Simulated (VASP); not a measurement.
# Si (R-3) in VASP: further runs

Aim: see how the results for Si move with the level of theory and the settings. Levels: LDA, r2SCAN. Tasks: single point.

Program: VASP 6.6.1. These are calculated values, not measurements. Logs are shortened: lines on timing, memory, paths and dates and some standing lists are left out, and cuts for length are marked.

### Step 1. The crystal as given

It takes space group R-3 (No. 148, trigonal). Conventional cell: a = 9.426 Å, b = 9.426 Å, c = 5.652 Å, α = 90.00°, β = 90.00°, γ = 120.00°. Si (site symmetry 1) is surrounded by 4 Si at 2.34 to 2.38 Å. Around Si (site symmetry 3) lie 4 Si at 2.38 to 2.41 Å.

This isn't the form of Si at room conditions, which is diamond.

### Step 2. Single point, LDA

File INCAR:

```
SYSTEM = Si
ALGO = Normal
EDIFF = 1E-7
ENCUT = 520
GGA = CA
ISIF = 2
ISMEAR = -1
LASPH = .TRUE.
LCHARG = .TRUE.
LELF = .TRUE.
LREAL = .FALSE.
LVHAR = .TRUE.
LWAVE = .FALSE.
NBANDS = 26
NELM = 100
PREC = Accurate
SIGMA = 0.05
```

File KPOINTS:

```
k-points
0
G
  6 6 6
  0 0 0
```

File POSCAR:

```
Si
1.0
    4.7132352766      2.7211876557      1.8839989006
   -4.7132352766      2.7211876557      1.8839989006
    0.0000000000     -5.4423753114      1.8839989006
Si
8
Direct
    0.5187605000      0.0171024200      0.7149106100
    0.2871548500      0.2871548500      0.2871548500
    0.7149106100      0.5187605000      0.0171024200
    0.4812395000      0.9828975800      0.2850893900
    0.2850893900      0.4812395000      0.9828975800
    0.7128451500      0.7128451500      0.7128451500
    0.9828975800      0.2850893900      0.4812395000
    0.0171024200      0.7149106100      0.5187605000
```

Potentials or basis: VASP PAW LDA potentials, release 64 (Si).

Run with:

```
cat potpaw_LDA.64/Si/POTCAR > POTCAR
mpirun -np 1 vasp_std > vasp.out
```

OUTCAR:

```text
SYSTEM = Si
   EDIFF = 1E-7
   ENCUT = 520
   GGA = CA
   ISIF = 2
   ISMEAR = -1
   LASPH = .TRUE.
   LREAL = .FALSE.
   NELM = 100
   PREC = Accurate

 ion  position               nearest neighbor table
   1  0.519  0.017  0.715-   4 2.34   6 2.38   3 2.38   8 2.38
   2  0.287  0.287  0.287-   4 2.38   7 2.38   5 2.38   6 2.41
   3  0.715  0.519  0.017-   5 2.34   6 2.38   1 2.38   8 2.38
   4  0.481  0.983  0.285-   1 2.34   2 2.38   5 2.38   7 2.38
   5  0.285  0.481  0.983-   3 2.34   2 2.38   4 2.38   7 2.38
   6  0.713  0.713  0.713-   1 2.38   8 2.38   3 2.38   2 2.41
   7  0.983  0.285  0.481-   8 2.34   2 2.38   4 2.38   5 2.38
   8  0.017  0.715  0.519-   7 2.34   6 2.38   1 2.38   3 2.38

  LATTYP: Found a trigonal (rhomboedric) cell.
 ALAT       =     5.7592448192
 COS(alpha) =    -0.3394828395

  Lattice vectors:

 A1 = (   4.7132352766,   2.7211876557,   1.8839989006)
 A2 = (  -4.7132352766,   2.7211876557,   1.8839989006)
 A3 = (   0.0000000000,  -5.4423753114,   1.8839989006)

Analysis of symmetry for initial positions (statically):
=====================================================================
 Subroutine PRICEL returns:
 Original cell was already a primitive cell.

 Routine SETGRP: Setting up the symmetry group for a
 trigonal (rhombohedral) supercell.

 Subroutine GETGRP returns: Found  6 space group operations
 (whereof  6 operations were pure point group operations)
 out of a pool of 12 trial point group operations.

The static configuration has the point symmetry S_6 .

Analysis of symmetry for dynamics (positions and initial velocities):
=====================================================================
 Subroutine PRICEL returns:
 Original cell was already a primitive cell.

 Routine SETGRP: Setting up the symmetry group for a
 trigonal (rhombohedral) supercell.

 Subroutine GETGRP returns: Found  6 space group operations
 (whereof  6 operations were pure point group operations)
 out of a pool of 12 trial point group operations.

The dynamic configuration has the point symmetry S_6 .

 Subroutine INISYM returns: Found  6 space group operations
 (whereof  6 operations are pure point group operations),
 and found     1 'primitive' translations

----------------------------------------------------------------------------------------

                                     Primitive cell

  volume of cell :     144.9805

  direct lattice vectors                    reciprocal lattice vectors
     4.713235277  2.721187656  1.883998901     0.106084244  0.061247767  0.176928624
    -4.713235277  2.721187656  1.883998901    -0.106084244  0.061247767  0.176928624
     0.000000000 -5.442375311  1.883998901     0.000000000 -0.122495533  0.176928624

  length of vectors
     5.759244819  5.759244819  5.759244819     0.215195013  0.215195013  0.215195013

  position of ions in fractional coordinates (direct lattice)
     0.518760500  0.017102420  0.714910610
     0.287154850  0.287154850  0.287154850
     0.714910610  0.518760500  0.017102420
     0.481239500  0.982897580  0.285089390
     0.285089390  0.481239500  0.982897580
     0.712845150  0.712845150  0.712845150
     0.982897580  0.285089390  0.481239500
     0.017102420  0.714910610  0.518760500

  ion indices of the primitive-cell ions
   primitive index   ion index
                 1           1
                 2           2
                 3           3
                 4           4
                 5           5
                 6           6
                 7           7
                 8           8

----------------------------------------------------------------------------------------

 KPOINTS: k-points

Automatic generation of k-mesh.
 Grid dimensions read from file:
 generate k-points for:    6    6    6

 Generating k-lattice:

  Cartesian coordinates                     Fractional coordinates (reciprocal lattice)
     0.017680707  0.010207961  0.029488104     0.166666667 -0.000000000  0.000000000
    -0.017680707  0.010207961  0.029488104    -0.000000000  0.166666667  0.000000000
     0.000000000 -0.020415922  0.029488104     0.000000000  0.000000000  0.166666667

  Length of vectors
     0.035865836  0.035865836  0.035865836

  Shift w.r.t. Gamma in fractional coordinates (k-lattice)
     0.000000000  0.000000000  0.000000000

 Subroutine IBZKPT returns following result:
 ===========================================

 Found     40 irreducible k-points:

 Following reciprocal coordinates:
            Coordinates               Weight
  0.000000  0.000000  0.000000      1.000000
  0.166667  0.000000 -0.000000      6.000000
  0.333333  0.000000 -0.000000      6.000000
  0.500000  0.000000 -0.000000      3.000000
  0.166667  0.166667 -0.000000      6.000000
  0.333333  0.166667 -0.000000      6.000000
[... 16 lines left out ...]
  0.333333  0.333333  0.166667      6.000000
  0.500000  0.333333  0.166667      6.000000
 [... further k-points ...]
   k-points           NKPTS =     40   k-points in BZ     NKDIM =     40   number of bands    NBANDS=     26
   number of dos      NEDOS =    301   number of ions     NIONS =      8
   total plane-waves  NPLWV = 110592
   dimension x,y,z NGX =    48 NGY =   48 NGZ =   48
   dimension x,y,z NGXF=    96 NGYF=   96 NGZF=   96
   ions per type =               8
   NGX,Y,Z   is equivalent  to a cutoff of  13.86, 13.86, 13.86 a.u.
   NGXF,Y,Z  is equivalent  to a cutoff of  27.71, 27.71, 27.71 a.u.
 SYSTEM =  Si
   PREC   = accura    normal or accurate (medium, high low for compatibility)
   ISTART =      0    job   : 0-new  1-cont  2-samecut
   ICHARG =      2    charge: 1-file 2-atom 10-const
   ISPIN  =      1    spin polarized calculation?
   LNONCOLLINEAR =      F non collinear calculations
   LSORBIT =      F    spin-orbit coupling
   LASPH  =      T    aspherical Exc in radial PAW
   ENCUT  =  520.0 eV  38.22 Ry    6.18 a.u.  10.71 10.71 10.71*2*pi/ulx,y,z
   NELM   =    100;   NELMIN=  2; NELMDL= -5     # of ELM steps
   EDIFF  = 0.1E-06   stopping-criterion for ELM
   LREAL  =      F    real-space projection
   EDIFFG = 0.1E-05   stopping-criterion for IOM
   NSW    =      0    number of steps for IOM
   IBRION =     -1    ionic relax: 0-MD 1-quasi-New 2-CG
   NFREE  =      0    steps in history (QN), initial steepest desc. (CG)
   ISIF   =      2    stress and relaxation
   ISYM   =      2    0-nonsym 1-usesym 2-fastsym
   POTIM  = 0.5000    time-step for ionic-motion
   TEBEG  =    0.0;   TEEND  =   0.0 temperature during run
   PSTRESS=    0.0 pullay stress
   NELECT =      32.0000    total number of electrons
   NUPDOWN=      -1.0000    fix difference up-down
   EMIN   =  10.00;   EMAX   =-10.00  energy-range for DOS
   EFERMI =   0.00;   METHOD = LEGACY
   ISMEAR =    -1;   SIGMA  =   0.05  broadening in eV -4-tet -1-fermi 0-gaus
   EFERMI_NEDOS =   21; number of points for ismear=-14 and -15
   IALGO  =     38    algorithm
   IMIX   =      4    mixing-type and parameters
     AMIX     =   0.40;   BMIX     =  1.00
     AMIX_MAG =   1.60;   BMIX_MAG =  1.00
  volume/ion in A,a.u.               =      18.12       122.30
  Fermi-wavevector in a.u.,A,eV,Ry     =   0.989361  1.869622 13.317874  0.978836
  Thomas-Fermi vector in A             =   2.120955
   LORBIT       =      0    0 simple, 1 ext, 2 COOP (PROOUT), +10 PAW based schemes
   GGA     = CA    functional components
   LHFCALC =     F    Hartree Fock is set to
   AEXX    =    0.0000 exact exchange contribution
   IVDW    =     0    specifies the selected vdW correction
   LEPSILON=     F    determine dielectric tensor
   LRPA    =     F    only Hartree local field effects (RPA)
 non-spin polarized calculation
  energy-cutoff  :      520.00
  volume of cell :      144.98
 maximum number of plane-waves:      3931
 NGX is ok and might be reduce to    48
   NGX = 21   NGY = 21   NGZ = 21

 number of electron      31.9999999 magnetization

 Free energy of the ion-electron system (eV)
  ---------------------------------------------------
  ext. energy  EPLUGINS =         0.00000000
  ---------------------------------------------------
  free energy    TOTEN  =       -46.67063584 eV

  energy without entropy =      -46.66895121  energy(sigma->0) =      -46.66979352

 E-fermi :   7.0337     XC(G=0): -10.1385

 val. band max:        6.9883514552   @ k =   0.5000   0.0000  -0.0000
 cond. band min:       7.2149152656   @ k =   0.5000   0.5000   0.5000
 fundamental gap:      0.2265638104
 Fermi energy:         7.0336818488

 k-point     1 :       0.0000    0.0000    0.0000
  band No.  band energies     occupation
      1      -5.6411      2.00000
      2      -1.2010      2.00000
      3      -0.8329      2.00000
      4      -0.8329      2.00000
      5      -0.5892      2.00000
      6       0.5811      2.00000
[... 18 lines left out ...]
     25      12.2016      0.00000
     26      12.7913      0.00000

 k-point     2 :       0.1667    0.0000   -0.0000
  band No.  band energies     occupation
      1      -5.4749      2.00000
      2      -1.7120      2.00000
      3      -1.3652      2.00000
      4      -0.9609      2.00000
      5      -0.7007      2.00000
      6       0.4592      2.00000
[... 18 lines left out ...]
     25      12.0393      0.00000
     26      12.1485      0.00000

 k-point     3 :       0.3333    0.0000   -0.0000
  band No.  band energies     occupation
      1      -4.9948      2.00000
      2      -2.8985      2.00000
      3      -1.7328      2.00000
      4      -1.2574      2.00000
      5      -0.8456      2.00000
      6       0.1783      2.00000
[... 572 lines left out ...]
 k-point    23 :       0.3333    0.3333    0.1667
  band No.  band energies     occupation
      1      -3.9637      2.00000
      2      -3.7795      2.00000
      3      -3.0136      2.00000
      4      -2.2436      2.00000
      5       0.8597      2.00000
      6       1.1266      2.00000
[... 18 lines left out ...]
     25      11.4266      0.00000
     26      11.7808      0.00000

 k-point    24 :       0.5000    0.3333    0.1667
  band No.  band energies     occupation
      1      -4.4757      2.00000
      2      -3.5132      2.00000
      3      -2.6200      2.00000
      4      -1.5461      2.00000
      5       0.0668      2.00000
      6       0.3966      2.00000
[... 18 lines left out ...]
     25      11.4834      0.00000
     26      12.3707      0.00000

 [... further k-points ...]

------------------------ aborting loop because EDIFF is reached ----------------------------------------

  FORCE on cell =-STRESS in cart. coord.  units (eV):
  Direction    XX          YY          ZZ          XY          YZ          ZX
  --------------------------------------------------------------------------------------
  -------------------------------------------------------------------------------------
  Total       -2.5439665     -2.5439665     -2.2480337      0.0000000      0.0000000     -0.0000000
  in kB      -28.1133411    -28.1133411    -24.8429915      0.0000000      0.0000000     -0.0000000
  external PRESSURE =     -27.0232246 kB  Pullay stress =       0.0000000 kB

 VOLUME and BASIS-vectors are now :
 -----------------------------------------------------------------------------
  energy-cutoff  :      520.00
  volume of cell :      144.98
      direct lattice vectors                 reciprocal lattice vectors
     4.713235277  2.721187656  1.883998901     0.106084244  0.061247767  0.176928624
    -4.713235277  2.721187656  1.883998901    -0.106084244  0.061247767  0.176928624
     0.000000000 -5.442375311  1.883998901     0.000000000 -0.122495533  0.176928624

 POSITION                                       TOTAL-FORCE (eV/Angst)
 -----------------------------------------------------------------------------------
      2.36443     -2.43263      2.35646        -0.007651     -0.070440      0.050477
      0.00000      0.00000      1.62300         0.000000      0.000000     -0.044622
      0.92450      3.26397      2.35646         0.064829      0.028594      0.050477
     -2.36443      2.43263      3.29554         0.007651      0.070440     -0.050477
     -0.92450     -3.26397      3.29554        -0.064829     -0.028594     -0.050477
      0.00000      0.00000      4.02900         0.000000      0.000000      0.044622
      3.28893      0.83134      3.29554         0.057177     -0.041846     -0.050477
     -3.28893     -0.83134      2.35646        -0.057177      0.041846      0.050477
 -----------------------------------------------------------------------------------
    total drift:                               -0.000000     -0.000000      0.000000

  FREE ENERGIE OF THE ION-ELECTRON SYSTEM (eV)
  ---------------------------------------------------
  free  energy   TOTEN  =       -46.6706358358 eV

  energy  without entropy=      -46.6689512090  energy(sigma->0) =      -46.66979352
```

It took 2.5 min on 1 thread of Intel Xeon Platinum 8259CL at 2.50GHz (Skylake/Cascade Lake), shared host; peak memory 0.29 GiB.

What came out:

```yaml
Free_energy: -46.6706 eV
Pressure: -2.7 GPa
Largest_force: 0.087 eV/Å
Band_gap_on_the_k_mesh: none (metal or under the smearing width)
```

Forces in eV/Å, atoms in the order of the input:
```
Si  -0.008 -0.070  0.050
Si   0.000  0.000 -0.045
Si   0.065  0.029  0.050
Si   0.008  0.070 -0.050
Si  -0.065 -0.029 -0.050
Si   0.000  0.000  0.045
Si   0.057 -0.042 -0.050
Si  -0.057  0.042  0.050
```

### Step 3. Single point, r2SCAN

POSCAR is that of step 2.

File INCAR.step1:

```
PREC     = Accurate       # precision mode
ENCUT    = 520            # plane-wave cutoff, eV
ISMEAR   = -1             # smearing method
SIGMA    = 0.05           # smearing width, eV
LREAL    = F              # projectors in reciprocal space
LASPH    = T              # aspherical terms in the spheres
NELM     = 60             # most SCF steps
NBANDS   = 26             # bands
GGA      = PE             # functional
ALGO     = Normal         # electronic algorithm
EDIFF    = 1E-4           # SCF threshold, eV
LWAVE    = T              # write WAVECAR
LCHARG   = F              # write CHGCAR
```

File INCAR.step2:

```
PREC     = Accurate       # precision mode
ENCUT    = 520            # plane-wave cutoff, eV
EDIFF    = 1E-7           # SCF threshold, eV
ISMEAR   = -1             # smearing method
SIGMA    = 0.05           # smearing width, eV
LREAL    = F              # projectors in reciprocal space
LASPH    = T              # aspherical terms in the spheres
NELM     = 60             # most SCF steps
ALGO     = Normal         # electronic algorithm
ISIF     = 2              # what is computed and relaxed
LWAVE    = F              # write WAVECAR
LCHARG   = F              # write CHGCAR
METAGGA  = R2SCAN         # meta-GGA
LMIXTAU  = T            
NBANDS   = 26             # bands
ISTART   = 1
```

File KPOINTS:

```
regular mesh
0
Gamma
  6 6 6
```

Potentials or basis: VASP PAW PBE potentials, release 64 (Si).

Run with:

```
cat potpaw_PBE.64/Si/POTCAR > POTCAR
cp INCAR.step1 INCAR
mpirun -np 1 vasp_std > vasp.out
cp INCAR.step2 INCAR
mpirun -np 1 vasp_std > vasp.out
```

Run time: 4.8 min. Hardware: 1 thread of Intel Xeon 6975P-C (Granite Rapids), shared host; peak memory 0.4 GiB.

Results (log left out):

| Property | Result |
| --- | --- |
| Free energy | -68.6119 eV |
| Pressure | 0.0 GPa |
| Largest force | 0.012 eV/Å |
| Band gap on the k mesh | none (metal or under the smearing width) |

Forces in eV/Å, atoms in the order of the input:
```
Si  -0.001 -0.004 -0.012
Si   0.000  0.000 -0.006
Si   0.004  0.001 -0.012
Si   0.001  0.004  0.012
Si  -0.004 -0.001  0.012
Si   0.000  0.000  0.006
Si   0.003 -0.003  0.012
Si  -0.003  0.003 -0.012
```

Stress tensor (GPa, compression positive):
```
-0.04  0.00  0.00
 0.00 -0.04  0.00
 0.00  0.00  0.20
```

Levels at points of the mesh, in eV from the Fermi level:
```csv
k point,band 13,band 14,band 15,band 16,band 17,band 18,band 19,band 20
"(0.00, 0.00, 0.00)",-4.25,-1.54,-1.54,-0.98,1.93,2.19,2.19,4.22
"(0.50, 0.00, 0.00)",-2.02,-1.87,-1.57,-1.23,0.02,1.06,2.19,2.33
"(0.50, 0.50, 0.00)",-2.51,-2.04,-1.84,-1.40,0.54,1.02,1.49,2.24
"(0.50, 0.50, 0.50)",-2.53,-2.15,0.02,0.02,1.76,2.57,2.93,2.93
```

Caveat: the PAW data sets were made with another functional, which shifts forces and pressure a little.

### Step 4. Single point, r2SCAN

This run uses another cell than the first one, of 18.18 Å³/atom, 1.003 times its volume.

File POSCAR:

```
Si
1.0
    4.7142786636      2.7217900555      1.8893543879
   -4.7142786636      2.7217900555      1.8893543879
    0.0000000000     -5.4435801109      1.8893543879
Si
8
Direct
    0.5175404618      0.0161499564      0.7142289528
    0.2876508940      0.2876508940      0.2876508940
    0.7142289528      0.5175404618      0.0161499564
    0.4824595382      0.9838500436      0.2857710472
    0.2857710472      0.4824595382      0.9838500436
    0.7123491060      0.7123491060      0.7123491060
    0.9838500436      0.2857710472      0.4824595382
    0.0161499564      0.7142289528      0.5175404618
```

File INCAR.step1:

```
SYSTEM = Si
PREC = Accurate
ENCUT = 520
ISMEAR = -1
SIGMA = 0.05
LREAL = .False.
LASPH = .True.
NELM = 80
NBANDS = 26
GGA = PE
ALGO = Normal
EDIFF = 1E-4
LWAVE = .True.
LCHARG = .False.
```

File INCAR.step2:

```
SYSTEM = Si
PREC = Accurate
ENCUT = 520
EDIFF = 1E-7
ISMEAR = -1
SIGMA = 0.05
LREAL = .False.
LASPH = .True.
NELM = 80
ALGO = Normal
ISIF = 2
LWAVE = .False.
LCHARG = .False.
METAGGA = R2SCAN
LMIXTAU = .True.
NBANDS = 26
ISTART = 1
```

File KPOINTS:

```
regular mesh
0
Gamma
  6 6 6
  0 0 0
```

Run with:

```
cat potpaw_PBE.64/Si/POTCAR > POTCAR
cp INCAR.step1 INCAR
mpirun -np 1 vasp_std > vasp.out
cp INCAR.step2 INCAR
mpirun -np 1 vasp_std > vasp.out
```

Run time: 4.9 min. Hardware: 1 thread of Intel Xeon 6975P-C (Granite Rapids), shared host; peak memory 0.4 GiB.

The run converged. Its results:

- Free energy: -68.6121 eV
- Pressure: -0.2 GPa
- Largest force: 0.009 eV/Å
- Band gap on the k mesh: none (metal or under the smearing width)

Forces in eV/Å, atoms in the order of the input:
```
Si  -0.003  0.005 -0.007
Si   0.000  0.000  0.002
Si  -0.003 -0.005 -0.007
Si   0.003 -0.005  0.007
Si   0.003  0.005  0.007
Si   0.000  0.000 -0.002
Si  -0.006  0.000  0.007
Si   0.006  0.000 -0.007
```

Levels at points of the mesh, in eV from the Fermi level:
```csv
k point,band 14,band 15,band 16,band 17,band 18,band 19
"(0.00, 0.00, 0.00)",-1.54,-1.54,-0.97,1.94,2.19,2.19
"(0.50, 0.00, 0.00)",-1.86,-1.57,-1.23,0.02,1.07,2.18
"(0.50, 0.50, 0.00)",-2.04,-1.83,-1.39,0.55,1.03,1.50
"(0.50, 0.50, 0.50)",-2.15,0.03,0.03,1.73,2.55,2.93
```

Caveat: the PAW data sets were made with another functional, which shifts forces and pressure a little.

### Step 5. The runs side by side

```csv
level,potentials or basis,cell,gap on the mesh (eV),pressure (GPa),largest force (eV/Å)
LDA,"VASP PAW LDA potentials, release 64 (Si)","R-3, 18.12 Å³/atom",none,-2.7,0.09
r2SCAN,"VASP PAW PBE potentials, release 64 (Si)","R-3, 18.12 Å³/atom",none,0.0,0.01
r2SCAN,"VASP PAW PBE potentials, release 64 (Si)","R-3, 18.18 Å³/atom",none,-0.2,0.01
```

Alike in all rows: task single point; no spin polarisation; k mesh 6 × 6 × 6; cutoff (eV) 520; smearing fermi-dirac 0.05 eV.

Caveats: the PAW data sets were made with another functional, which shifts forces and pressure a little (some runs).

Absolute energies hang on the potentials; compare differences alone.
